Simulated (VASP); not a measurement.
# Band gap of AlAs: cutoff, mesh and cell, part 2 of 2

How far does the LDA gap of AlAs depend on cutoff, mesh and cell? The starting structure is a measured crystal structure from the Crystallography Open Database. Cell and atoms stay as given unless a step says otherwise.

VASP 6.6.1.

Results so far: reference 1.333 eV; cell and atoms relaxed by LDA 1.313 eV; no band path 1.333 eV.

**5. Bands with a cutoff of 500 eV (continued)**

Level of this step: LDA; plane waves and PAW (As, Al) (VASP).

From OUTCAR (step 5):

```text
  Total       -0.2499934     -0.2499934     -0.2499934      0.0000000      0.0000000      0.0000000
  in kB       -8.8321358     -8.8321358     -8.8321358      0.0000000      0.0000000      0.0000000
  external PRESSURE =      -8.8321358 kB  Pullay stress =       0.0000000 kB

 POSITION                                       TOTAL-FORCE (eV/Angst)
 -----------------------------------------------------------------------------------
      4.24560      4.24560      4.24560         0.000000      0.000000      0.000000
      0.00000      0.00000      0.00000        -0.000000     -0.000000     -0.000000
 -----------------------------------------------------------------------------------
    total drift:                                0.000000      0.000000      0.000000

  FREE ENERGIE OF THE ION-ELECTRON SYSTEM (eV)
  ---------------------------------------------------
  free  energy   TOTEN  =       -10.5012262034 eV

  energy  without entropy=      -10.5012262034  energy(sigma->0) =      -10.50122620

[... 1 part as in an earlier step ...]

[... 2 further parts left out ...]
[key lines of the parts left out:]
E-fermi :   4.0117
```

With a cutoff of 500 eV the gap is 1.333 eV, +0.000 eV from the reference.

**6. Bands with a 10×10×10 mesh**

Against step 2 the input has a 10×10×10 mesh.

INCAR

```
SYSTEM = AlAs
PREC = Accurate
ENCUT = 350
EDIFF = 1E-06
NELM = 100
ISMEAR = 0
SIGMA = 0.03
LREAL = .FALSE.
ALGO = Normal
GGA = CA
NBANDS = 16
LORBIT = 11
LWAVE = .FALSE.
LCHARG = .FALSE.
KPAR = 4
```

POSCAR

```
AlAs
1.0
    0.0000000000      2.8304000000      2.8304000000
    2.8304000000      0.0000000000      2.8304000000
    2.8304000000      2.8304000000      0.0000000000
As Al
1 1
Direct
    0.7500000000      0.7500000000      0.7500000000
    0.0000000000      0.0000000000      0.0000000000
```

KPOINTS

```
Automatic mesh
0
Gamma
10 10 10
0 0 0
```

KPOINTS_OPT

```
Line mode
10
Line-mode
Reciprocal
  0.00000000   0.00000000   0.00000000 GAMMA
  0.50000000   0.00000000   0.50000000 X

  0.50000000   0.00000000   0.50000000 X
  0.50000000   0.25000000   0.75000000 W

  0.50000000   0.25000000   0.75000000 W
  0.37500000   0.37500000   0.75000000 K

  0.37500000   0.37500000   0.75000000 K
  0.00000000   0.00000000   0.00000000 GAMMA

  0.00000000   0.00000000   0.00000000 GAMMA
  0.50000000   0.50000000   0.50000000 L

  0.50000000   0.50000000   0.50000000 L
  0.62500000   0.25000000   0.62500000 U

  0.62500000   0.25000000   0.62500000 U
  0.50000000   0.25000000   0.75000000 W

  0.50000000   0.25000000   0.75000000 W
  0.50000000   0.50000000   0.50000000 L

  0.50000000   0.50000000   0.50000000 L
  0.37500000   0.37500000   0.75000000 K

  0.62500000   0.25000000   0.62500000 U
  0.50000000   0.00000000   0.50000000 X
```

The projector-augmented-wave data sets are As and Al (LDA family, release 64).

Run with:

```sh
$ mpirun -np 4 vasp_std
```

The program printed:

```text
[... set-up lines as in an earlier step ...]
 entering main loop
       N       E                     dE             d eps       ncg     rms          rms(c)
DAV:   1     0.974468030869E+01    0.97447E+01   -0.22669E+03  1512   0.270E+02
DAV:   2    -0.101231909499E+02   -0.19868E+02   -0.19027E+02  2080   0.650E+01
DAV:   3    -0.108241754782E+02   -0.70098E+00   -0.70029E+00  1816   0.113E+01
DAV:   4    -0.108281183653E+02   -0.39429E-02   -0.39428E-02  2040   0.103E+00
[...]
DAV:  10    -0.105131105031E+02   -0.84171E-05   -0.26366E-05  1952   0.190E-02    0.265E-02
DAV:  11    -0.105131133438E+02   -0.28407E-05   -0.16866E-05  1904   0.125E-02    0.980E-03
DAV:  12    -0.105131127932E+02    0.55060E-06   -0.11343E-06  1328   0.392E-03
   1 F= -.10513113E+02 E0= -.10513113E+02  d E =-.733208E-28
 Start KPOINTS_OPT (optional k-point list driver)
k-point batch [1-47\100]
       N       E                     dE             ncg
DAV:   1     0.653737810102E+03   -0.70849E+04     1536
DAV:   2    -0.231010624646E+03   -0.88475E+03     2048
DAV:   3    -0.264449670221E+03   -0.33439E+02     1872
DAV:   4    -0.264628720460E+03   -0.17905E+00     2024
DAV:   5    -0.264630770514E+03   -0.20501E-02     1912
DAV:   6    -0.264630807346E+03   -0.36833E-04     2056
DAV:   7    -0.264630808016E+03   -0.66994E-06     1624
[...]
k-point batch [95-100\100]
       N       E                     dE             ncg
DAV:   1     0.929402853146E+04   -0.13563E+04      192
DAV:   2     0.917831293122E+04   -0.11572E+03      264
DAV:   3     0.917448226659E+04   -0.38307E+01      240
DAV:   4     0.917445918740E+04   -0.23079E-01      248
DAV:   5     0.917445886207E+04   -0.32533E-03      248
DAV:   6     0.917445885571E+04   -0.63556E-05      256
DAV:   7     0.917445885558E+04   -0.12501E-06      232
```

Elapsed: 10 s, on 4 MPI ranks of AMD EPYC 7R43, shared host; peak memory 0.45 GiB.

Parts of OUTCAR (step 6):

```text
  Total       -0.2593027     -0.2593027     -0.2593027      0.0000000      0.0000000      0.0000000
  in kB       -9.1610261     -9.1610261     -9.1610261      0.0000000      0.0000000      0.0000000
  external PRESSURE =      -9.1610261 kB  Pullay stress =       0.0000000 kB

 POSITION                                       TOTAL-FORCE (eV/Angst)
 -----------------------------------------------------------------------------------
      4.24560      4.24560      4.24560        -0.000000      0.000000      0.000000
      0.00000      0.00000      0.00000         0.000000     -0.000000     -0.000000
 -----------------------------------------------------------------------------------
    total drift:                               -0.000000     -0.000000     -0.000000

  FREE ENERGIE OF THE ION-ELECTRON SYSTEM (eV)
  ---------------------------------------------------
  free  energy   TOTEN  =       -10.5131127932 eV

  energy  without entropy=      -10.5131127932  energy(sigma->0) =      -10.51311279

[... 1 part as in an earlier step ...]

[... 2 further parts left out ...]
[key lines of the parts left out:]
E-fermi :   4.0039
```

With a 10×10×10 mesh the gap is 1.339 eV, +0.006 eV from the reference.

**7. All runs side by side**

```tsv
run	gap (eV)	change (eV)	core minutes
reference	1.333	-	0.467
cell and atoms relaxed by LDA	1.313	-0.02	0.493
no band path	1.333	0.0	0.147
a cutoff of 500 eV	1.333	0.0	0.907
a 10×10×10 mesh	1.339	0.006	0.68
```

Core minutes are wall time times ranks of the run shown, on a shared host.

**8. What came out**

```json
{
  "reference gap": "1.333 eV",
  "gap with cell and atoms relaxed by LDA": "1.313 eV",
  "gap with no band path": "1.333 eV",
  "gap with a cutoff of 500 eV": "1.333 eV",
  "gap with a 10×10×10 mesh": "1.339 eV"
}
```

Among the runs that read a gap along the path, the one with cell and atoms relaxed by LDA moves it most, by -0.020 eV. On finer settings it changes by +0.000 eV with a cutoff of 500 eV and +0.006 eV with a 10×10×10 mesh. The functional's own error isn't tested here. Further runs on this material are not shown.

[Lines on the potential files, build, host, timing and source positions are cut from VASP's logs without a mark.]

[Logs are printed without paths, hosts, clocks, repeated set-up lines and the standing remarks that a program may print on its own settings, such as how far it seeks lower states.]

[Hosts, paths, dates, database ids (printed as entryN), source tags and the programs' standing remarks are cut or masked in the printed files.]
